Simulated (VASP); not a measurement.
# Cs3GaF6 (Fm-3m) in VASP: a series of runs

Runs on Cs3GaF6. Level: r2SCAN. Tasks: single point.

All numbers are computed with VASP 6.6.1; they aren't measurements. Logs are shortened: lines on timing, memory, paths and dates and some standing lists are left out, and cuts for length are marked.

### Step 1. The cell of the first run

The structure is cubic, space group Fm-3m (No. 225). Conventional cell: a = 9.205 Å, b = 9.205 Å, c = 9.205 Å, α = 90.00°, β = 90.00°, γ = 90.00°. Within 4.3 Å of Cs (site symmetry -43m) lie 12 F at 3.28 Å and 4 Cs at 3.99 Å and 4 Ga at 3.99 Å. Within 3.6 Å of Cs (site symmetry m-3m) lie 6 F at 2.72 Å. Within 2.5 Å of Ga (site symmetry m-3m) lie 6 F at 1.88 Å. F (site symmetry 4mm) has 1 Ga at 1.88 Å within 2.5 Å.

### Step 2. Single point, r2SCAN

POSCAR reads:

```
Cs3GaF6
1.0
    0.0000000000      4.6024622300      4.6024622300
    4.6024622300      0.0000000000      4.6024622300
    4.6024622300      4.6024622300      0.0000000000
Cs Ga F
3 1 6
Direct
    0.7500000000      0.7500000000      0.7500000000
    0.2500000000      0.2500000000      0.2500000000
    0.0000000000      0.0000000000      0.0000000000
    0.5000000000      0.5000000000      0.5000000000
    0.2952835850      0.7047164150      0.7047164150
    0.7047164150      0.2952835850      0.7047164150
    0.7047164150      0.2952835850      0.2952835850
    0.2952835850      0.7047164150      0.2952835850
    0.7047164150      0.7047164150      0.2952835850
    0.2952835850      0.2952835850      0.7047164150
```

INCAR.step1 reads:

```
ALGO = Normal
EDIFF = 1E-4
ENCUT = 520
GGA = PE
ISMEAR = -1
LASPH = True
LCHARG = False
LREAL = False
LWAVE = True
NBANDS = 52
NELM = 60
PREC = Accurate
SIGMA = 0.02
```

INCAR.step2 reads:

```
ALGO = Normal
EDIFF = 1E-6
ENCUT = 520
ISIF = 2
ISMEAR = -1
ISTART = 1
LASPH = True
LCHARG = False
LMIXTAU = True
LREAL = False
LWAVE = False
METAGGA = R2SCAN
NBANDS = 52
NELM = 60
PREC = Accurate
SIGMA = 0.02
```

KPOINTS reads:

```
k-points
0
Gamma
  6 6 6
```

Potentials or basis: VASP PAW PBE potentials, release 64 (Cs_sv, Ga_d, F).

Started as:

```bash
$ cat potpaw_PBE.64/Cs_sv/POTCAR potpaw_PBE.64/Ga_d/POTCAR potpaw_PBE.64/F/POTCAR > POTCAR
$ cp INCAR.step1 INCAR
$ mpirun -np 1 vasp_std > vasp.out
$ cp INCAR.step2 INCAR
$ mpirun -np 1 vasp_std > vasp.out
```

OUTCAR:

```text
EDIFF = 1E-6
   ENCUT = 520
   ISIF = 2
   ISMEAR = -1
   ISTART = 1
   LASPH = True
   LREAL = False
   METAGGA = R2SCAN
   NELM = 60
   PREC = Accurate

 ion  position               nearest neighbor table
   1  0.750  0.750  0.750-
   2  0.250  0.250  0.250-
   3  0.000  0.000  0.000-
   4  0.500  0.500  0.500-   5 1.88   6 1.88   7 1.88   8 1.88   9 1.88  10 1.88
   5  0.295  0.705  0.705-   4 1.88
   6  0.705  0.295  0.705-   4 1.88
   7  0.705  0.295  0.295-   4 1.88
   8  0.295  0.705  0.295-   4 1.88
   9  0.705  0.705  0.295-   4 1.88
  10  0.295  0.295  0.705-   4 1.88

  LATTYP: Found a face centered cubic cell.
 ALAT       =     9.2049244600

  Lattice vectors:

 A1 = (   0.0000000000,   4.6024622300,   4.6024622300)
 A2 = (   4.6024622300,   0.0000000000,   4.6024622300)
 A3 = (   4.6024622300,   4.6024622300,   0.0000000000)

Analysis of symmetry for initial positions (statically):
=====================================================================
 Subroutine PRICEL returns:
 Original cell was already a primitive cell.

 Routine SETGRP: Setting up the symmetry group for a
 face centered cubic supercell.

 Subroutine GETGRP returns: Found 48 space group operations
 (whereof 48 operations were pure point group operations)
 out of a pool of 48 trial point group operations.

The static configuration has the point symmetry O_h .

Analysis of symmetry for dynamics (positions and initial velocities):
=====================================================================
 Subroutine PRICEL returns:
 Original cell was already a primitive cell.

 Routine SETGRP: Setting up the symmetry group for a
 face centered cubic supercell.

 Subroutine GETGRP returns: Found 48 space group operations
 (whereof 48 operations were pure point group operations)
 out of a pool of 48 trial point group operations.

The dynamic configuration has the point symmetry O_h .

 Subroutine INISYM returns: Found 48 space group operations
 (whereof 48 operations are pure point group operations),
 and found     1 'primitive' translations

----------------------------------------------------------------------------------------

                                     Primitive cell

  volume of cell :     194.9848

  direct lattice vectors                    reciprocal lattice vectors
     0.000000000  4.602462230  4.602462230    -0.108637502  0.108637502  0.108637502
     4.602462230  0.000000000  4.602462230     0.108637502 -0.108637502  0.108637502
     4.602462230  4.602462230  0.000000000     0.108637502  0.108637502 -0.108637502

  length of vectors
     6.508864506  6.508864506  6.508864506     0.188165673  0.188165673  0.188165673

  position of ions in fractional coordinates (direct lattice)
     0.750000000  0.750000000  0.750000000
     0.250000000  0.250000000  0.250000000
     0.000000000  0.000000000  0.000000000
     0.500000000  0.500000000  0.500000000
     0.295283585  0.704716415  0.704716415
     0.704716415  0.295283585  0.704716415
     0.704716415  0.295283585  0.295283585
     0.295283585  0.704716415  0.295283585
     0.704716415  0.704716415  0.295283585
     0.295283585  0.295283585  0.704716415

  ion indices of the primitive-cell ions
   primitive index   ion index
                 1           1
                 2           2
                 3           3
                 4           4
                 5           5
                 6           6
                 7           7
                 8           8
                 9           9
                10          10

----------------------------------------------------------------------------------------

 KPOINTS: k-points

Automatic generation of k-mesh.
 Grid dimensions read from file:
 generate k-points for:    6    6    6

 Generating k-lattice:

  Cartesian coordinates                     Fractional coordinates (reciprocal lattice)
    -0.018106250  0.018106250  0.018106250     0.166666667  0.000000000  0.000000000
     0.018106250 -0.018106250  0.018106250     0.000000000  0.166666667  0.000000000
     0.018106250  0.018106250 -0.018106250     0.000000000  0.000000000  0.166666667

  Length of vectors
     0.031360946  0.031360946  0.031360946

  Shift w.r.t. Gamma in fractional coordinates (k-lattice)
     0.000000000  0.000000000  0.000000000

 Subroutine IBZKPT returns following result:
 ===========================================

 Found     16 irreducible k-points:

 Following reciprocal coordinates:
            Coordinates               Weight
  0.000000  0.000000  0.000000      1.000000
  0.166667  0.000000  0.000000      8.000000
  0.333333  0.000000  0.000000      8.000000
  0.500000  0.000000  0.000000      4.000000
  0.166667  0.166667  0.000000      6.000000
  0.333333  0.166667  0.000000     24.000000
[... 8 lines left out ...]
 -0.333333  0.333333  0.166667     24.000000
 -0.333333  0.500000  0.166667     12.000000
[... 38 lines left out ...]
     AMIX_MAG =   1.60;   BMIX_MAG =  1.00
  volume/ion in A,a.u.               =      19.50       131.58
  Fermi-wavevector in a.u.,A,eV,Ry     =   1.226533  2.317811 20.468374  1.504383
  Thomas-Fermi vector in A             =   2.361530
   LORBIT       =      0    0 simple, 1 ext, 2 COOP (PROOUT), +10 PAW based schemes
   METAGGA = R2SCAN    functional components
   LHFCALC =     F    Hartree Fock is set to
   AEXX    =    0.0000 exact exchange contribution
   IVDW    =     0    specifies the selected vdW correction
   LEPSILON=     F    determine dielectric tensor
   LRPA    =     F    only Hartree local field effects (RPA)
 non-spin polarized calculation
  energy-cutoff  :      520.00
  volume of cell :      194.98
 maximum number of plane-waves:      5266
   NGX = 25   NGY = 25   NGZ = 25

 number of electron      81.9999998 magnetization

 Free energy of the ion-electron system (eV)
  ---------------------------------------------------
  ext. energy  EPLUGINS =         0.00000000
  ---------------------------------------------------
  free energy    TOTEN  =      -135.22059317 eV

  energy without entropy =     -135.22059317  energy(sigma->0) =     -135.22059317

 E-fermi :  -1.2755     XC(G=0):  -9.6103

 val. band max:       -1.7318249558   @ k =   0.5000   0.0000   0.0000
 cond. band min:       5.4520567920   @ k =   0.0000   0.0000   0.0000
 fundamental gap:      7.1838817478
 Fermi energy:        -1.2754968492

 k-point     1 :       0.0000    0.0000    0.0000
  band No.  band energies     occupation
      1     -23.3276      2.00000
      2     -22.7118      2.00000
      3     -22.7117      2.00000
      4     -22.7117      2.00000
      5     -22.6053      2.00000
      6     -22.6053      2.00000
[... 44 lines left out ...]
     51       9.3876      0.00000
     52      10.7676      0.00000

 k-point     2 :       0.1667    0.0000    0.0000
  band No.  band energies     occupation
      1     -23.3123      2.00000
      2     -22.7294      2.00000
      3     -22.7097      2.00000
      4     -22.7097      2.00000
      5     -22.6078      2.00000
      6     -22.6078      2.00000
[... 44 lines left out ...]
     51       9.3616      0.00000
     52      10.1498      0.00000

 k-point     3 :       0.3333    0.0000    0.0000
  band No.  band energies     occupation
      1     -23.2786      2.00000
      2     -22.7673      2.00000
      3     -22.7053      2.00000
      4     -22.7053      2.00000
      5     -22.6130      2.00000
      6     -22.6130      2.00000
[... 44 lines left out ...]
     51       9.3370      0.00000
     52       9.4007      0.00000
[... 606 lines left out ...]
 k-point    15 :      -0.3333    0.3333    0.1667
  band No.  band energies     occupation
      1     -23.2505      2.00000
      2     -22.7607      2.00000
      3     -22.7161      2.00000
      4     -22.7111      2.00000
      5     -22.6340      2.00000
      6     -22.6126      2.00000
[... 44 lines left out ...]
     51       9.1576      0.00000
     52       9.5426      0.00000

 k-point    16 :      -0.3333    0.5000    0.1667
  band No.  band energies     occupation
      1     -23.2483      2.00000
      2     -22.7386      2.00000
      3     -22.7237      2.00000
      4     -22.7176      2.00000
      5     -22.6476      2.00000
      6     -22.6092      2.00000
[... 44 lines left out ...]
     51       9.2581      0.00000
     52       9.6553      0.00000

------------------------ aborting loop because EDIFF is reached ----------------------------------------

  FORCE on cell =-STRESS in cart. coord.  units (eV):
  Direction    XX          YY          ZZ          XY          YZ          ZX
  --------------------------------------------------------------------------------------
  -------------------------------------------------------------------------------------
  Total        3.7860975      3.7860975      3.7860975      0.0000000     -0.0000000      0.0000000
  in kB       31.1101195     31.1101195     31.1101195      0.0000000     -0.0000000      0.0000000
  external PRESSURE =      31.1101195 kB  Pullay stress =       0.0000000 kB

 VOLUME and BASIS-vectors are now :
 -----------------------------------------------------------------------------
  energy-cutoff  :      520.00
  volume of cell :      194.98
      direct lattice vectors                 reciprocal lattice vectors
     0.000000000  4.602462230  4.602462230    -0.108637502  0.108637502  0.108637502
     4.602462230  0.000000000  4.602462230     0.108637502 -0.108637502  0.108637502
     4.602462230  4.602462230  0.000000000     0.108637502  0.108637502 -0.108637502

 POSITION                                       TOTAL-FORCE (eV/Angst)
 -----------------------------------------------------------------------------------
      6.90369      6.90369      6.90369         0.000000      0.000000     -0.000000
      2.30123      2.30123      2.30123         0.000000      0.000000     -0.000000
      0.00000      0.00000      0.00000         0.000000      0.000000     -0.000000
      4.60246      4.60246      4.60246         0.000000      0.000000     -0.000000
      6.48686      4.60246      4.60246         0.157552      0.000000     -0.000000
      4.60246      6.48686      4.60246         0.000000      0.157552     -0.000000
      2.71806      4.60246      4.60246        -0.157552      0.000000     -0.000000
      4.60246      2.71806      4.60246         0.000000     -0.157552     -0.000000
      4.60246      4.60246      6.48686         0.000000      0.000000      0.157552
      4.60246      4.60246      2.71806         0.000000      0.000000     -0.157552
 -----------------------------------------------------------------------------------
    total drift:                               -0.000000     -0.000000      0.000000

  FREE ENERGIE OF THE ION-ELECTRON SYSTEM (eV)
  ---------------------------------------------------
  free  energy   TOTEN  =      -135.2205931697 eV

  energy  without entropy=     -135.2205931697  energy(sigma->0) =     -135.22059317
```

Wall time 15 min (1 thread of Intel Xeon 8259CL, shared host); peak memory 0.42 GiB.

What came out:

| Quantity | Value |
| --- | --- |
| Free energy | -135.2206 eV |
| Pressure | 3.1 GPa |
| Largest force | 0.158 eV/Å |
| Band gap on the k mesh | 7.18 eV (least direct gap 7.45 eV) |

Forces in eV/Å, atoms in the order of the input:
```
Cs   0.000  0.000  0.000
Cs   0.000  0.000  0.000
Cs   0.000  0.000  0.000
Ga   0.000  0.000  0.000
F    0.158  0.000  0.000
F    0.000  0.158  0.000
F   -0.158  0.000  0.000
F    0.000 -0.158  0.000
F    0.000  0.000  0.158
F    0.000  0.000 -0.158
```

Levels at points of the mesh, in eV from the valence-band top:
| k point | band 38 | band 39 | band 40 | band 41 | band 42 | band 43 | band 44 | band 45 |
| --- | --- | --- | --- | --- | --- | --- | --- | --- |
| (0.00, 0.00, 0.00) | -0.57 | -0.26 | -0.26 | -0.26 | 7.18 | 8.21 | 8.21 | 9.66 |
| (0.50, 0.00, 0.00) | -0.33 | -0.32 | 0.00 | 0.00 | 9.02 | 9.21 | 9.32 | 9.32 |
| (0.50, 0.50, 0.00) | -0.43 | -0.40 | -0.40 | -0.27 | 8.62 | 8.66 | 8.91 | 9.06 |

Caveat: the cell stands under pressure; the PAW data sets were made with another functional, which shifts forces and pressure a little; spin-orbit coupling is left out, which moves the levels of the heavy elements.

### Step 3. Single point, r2SCAN

This run uses another cell than the first one, of 19.91 Å³/atom.

POSCAR reads:

```
Cs3GaF6
1.0
    0.0000000000      4.6348750000      4.6348750000
    4.6348750000      0.0000000000      4.6348750000
    4.6348750000      4.6348750000      0.0000000000
Cs Ga F
3 1 6
Direct
    0.7500000000      0.7500000000      0.7500000000
    0.2500000000      0.2500000000      0.2500000000
    0.0000000000      0.0000000000      0.0000000000
    0.5000000000      0.5000000000      0.5000000000
    0.2961053047      0.7038946953      0.7038946953
    0.7038946953      0.2961053047      0.7038946953
    0.7038946953      0.2961053047      0.2961053047
    0.2961053047      0.7038946953      0.2961053047
    0.7038946953      0.7038946953      0.2961053047
    0.2961053047      0.2961053047      0.7038946953
```

INCAR.step1 reads:

```
SYSTEM = Cs3GaF6
PREC = Accurate
ENCUT = 520
ISMEAR = -1
SIGMA = 0.02
LREAL = .False.
LASPH = .True.
NELM = 100
NBANDS = 52
GGA = PE
ALGO = Normal
EDIFF = 1E-4
LWAVE = .True.
LCHARG = .False.
```

INCAR.step2 reads:

```
SYSTEM = Cs3GaF6
PREC = Accurate
ENCUT = 520
EDIFF = 1E-7
ISMEAR = -1
SIGMA = 0.02
LREAL = .False.
LASPH = .True.
NELM = 100
ALGO = Normal
ISIF = 2
LWAVE = .False.
LCHARG = .False.
METAGGA = R2SCAN
LMIXTAU = .True.
NBANDS = 52
ISTART = 1
```

KPOINTS reads:

```
regular mesh
0
Gamma
  6 6 6
  0 0 0
```

Potentials or basis: VASP PAW PBE potentials, release 64 (Cs_sv, Ga_d, F).

Started as:

```bash
$ cat potpaw_PBE.64/Cs_sv/POTCAR potpaw_PBE.64/Ga_d/POTCAR potpaw_PBE.64/F/POTCAR > POTCAR
$ cp INCAR.step1 INCAR
$ mpirun -np 1 vasp_std > vasp.out
$ cp INCAR.step2 INCAR
$ mpirun -np 1 vasp_std > vasp.out
```

It took 22 min on 1 thread of Intel Xeon 8259CL, shared host; peak memory 0.44 GiB.

Results (log left out):

| Property | Result |
| --- | --- |
| Free energy | -135.2861 eV |
| Pressure | 2.1 GPa |
| Largest force | 0.140 eV/Å |
| Band gap on the k mesh | 7.11 eV (least direct gap 7.30 eV) |

Forces on the atoms (eV/Å):
```
Cs   0.000  0.000  0.000
Cs   0.000  0.000  0.000
Cs   0.000  0.000  0.000
Ga   0.000  0.000  0.000
F    0.140  0.000  0.000
F    0.000  0.140  0.000
F   -0.140  0.000  0.000
F    0.000 -0.140  0.000
F    0.000  0.000  0.140
F    0.000  0.000 -0.140
```

Levels at points of the mesh, in eV from the valence-band top:
```
           k point  band 37  band 38  band 39  band 40  band 41  band 42  band 43  band 44  band 45  band 46
(0.00, 0.00, 0.00)    -0.52    -0.52    -0.19    -0.19    -0.19     7.11     8.22     8.22     9.63     9.63
(0.50, 0.00, 0.00)    -0.26    -0.26    -0.24     0.00     0.00     8.94     9.11     9.29     9.29     9.33
(0.50, 0.50, 0.00)    -0.40    -0.40    -0.32    -0.32    -0.20     8.58     8.61     8.90     9.00     9.46
```

Caveat: the PAW data sets were made with another functional, which shifts forces and pressure a little; spin-orbit coupling is left out, which moves the levels of the heavy elements. r2SCAN opens gaps a little over a GGA but as a rule still falls short of measured ones.

### Step 4. Single point, r2SCAN

This run uses another cell than the first one, of 20.33 Å³/atom.

POSCAR reads:

```
Cs3GaF6
1.0
    0.0000000000      4.6668406700      4.6668406700
    4.6668406700      0.0000000000      4.6668406700
    4.6668406700      4.6668406700      0.0000000000
Cs Ga F
3 1 6
Direct
    0.7500000000      0.7500000000      0.7500000000
    0.2500000000      0.2500000000      0.2500000000
    0.0000000000      0.0000000000      0.0000000000
    0.5000000000      0.5000000000      0.5000000000
    0.2969382695      0.7030617305      0.7030617305
    0.7030617305      0.2969382695      0.7030617305
    0.7030617305      0.2969382695      0.2969382695
    0.2969382695      0.7030617305      0.2969382695
    0.7030617305      0.7030617305      0.2969382695
    0.2969382695      0.2969382695      0.7030617305
```

INCAR.step1 reads:

```
  PREC = Accurate
  ENCUT = 520
  ISMEAR = -1
  SIGMA = 0.02
  LREAL = False
  LASPH = True
  NELM = 100
  NBANDS = 52
  GGA = PE
  ALGO = Normal
  EDIFF = 1E-4
  LWAVE = True
  LCHARG = False
```

INCAR.step2 reads:

```
  PREC = Accurate
  ENCUT = 520
  EDIFF = 1E-6
  ISMEAR = -1
  SIGMA = 0.02
  LREAL = False
  LASPH = True
  NELM = 100
  ALGO = Normal
  ISIF = 2
  LWAVE = False
  LCHARG = True
  METAGGA = R2SCAN
  LMIXTAU = True
  LELF = True
  LVHAR = True
  NBANDS = 52
  ISTART = 1
```

KPOINTS reads:

```
Automatic mesh
0
Gamma
  6 6 6
```

Started as:

```bash
$ cat potpaw_PBE.64/Cs_sv/POTCAR potpaw_PBE.64/Ga_d/POTCAR potpaw_PBE.64/F/POTCAR > POTCAR
$ cp INCAR.step1 INCAR
$ mpirun -np 1 vasp_std > vasp.out
$ cp INCAR.step2 INCAR
$ mpirun -np 1 vasp_std > vasp.out
```

Run time: 17 min. Hardware: 1 thread of Intel Xeon 8259CL, shared host; peak memory 0.44 GiB.

It converged, with:

```
Free energy            : -135.3275 eV
Pressure               : 1.2 GPa
Largest force          : 0.134 eV/Å
Band gap on the k mesh : 7.03 eV (least direct gap 7.16 eV)
```

Forces in eV/Å, atoms in the order of the input:
```
Cs   0.000  0.000  0.000
Cs   0.000  0.000  0.000
Cs   0.000  0.000  0.000
Ga   0.000  0.000  0.000
F    0.134  0.000  0.000
F    0.000  0.134  0.000
F   -0.134  0.000  0.000
F    0.000 -0.134  0.000
F    0.000  0.000  0.134
F    0.000  0.000 -0.134
```

Levels at points of the mesh, in eV from the valence-band top:
```csv
k point,band 37,band 38,band 39,band 40,band 41,band 42,band 43,band 44,band 45,band 46
"(0.00, 0.00, 0.00)",-0.47,-0.47,-0.13,-0.13,-0.13,7.03,8.23,8.23,9.59,9.59
"(0.50, 0.00, 0.00)",-0.21,-0.21,-0.18,0.00,0.00,8.86,9.01,9.24,9.24,9.28
"(0.50, 0.50, 0.00)",-0.37,-0.37,-0.26,-0.26,-0.14,8.54,8.56,8.89,8.94,9.42
```

Caveat: the PAW data sets were made with another functional, which shifts forces and pressure a little; spin-orbit coupling is left out, which moves the levels of the heavy elements. r2SCAN opens gaps a little over a GGA but as a rule still falls short of measured ones.

### Step 5. Overview

| cell | gap on the mesh (eV) | pressure (GPa) | largest force (eV/Å) |
| --- | --- | --- | --- |
| a = 6.509 Å, angles 60.0°, 10 atoms, atomic positions A | 7.18 | 3.1 | 0.16 |
| a = 6.555 Å, angles 60.0°, 10 atoms, atomic positions B | 7.11 | 2.1 | 0.14 |
| a = 6.600 Å, angles 60.0°, 10 atoms, atomic positions C | 7.03 | 1.2 | 0.13 |

Alike in all rows: task single point; level r2SCAN; potentials or basis VASP PAW PBE potentials, release 64 (Cs_sv, Ga_d, F); no spin polarisation; k mesh 6 × 6 × 6; cutoff (eV) 520; smearing fermi-dirac 0.02 eV.

Caveats: the PAW data sets were made with another functional, which shifts forces and pressure a little; spin-orbit coupling is left out, which moves the levels of the heavy elements; the cell stands under pressure (at least some runs).

Absolute energies hang on the potentials; compare differences alone.
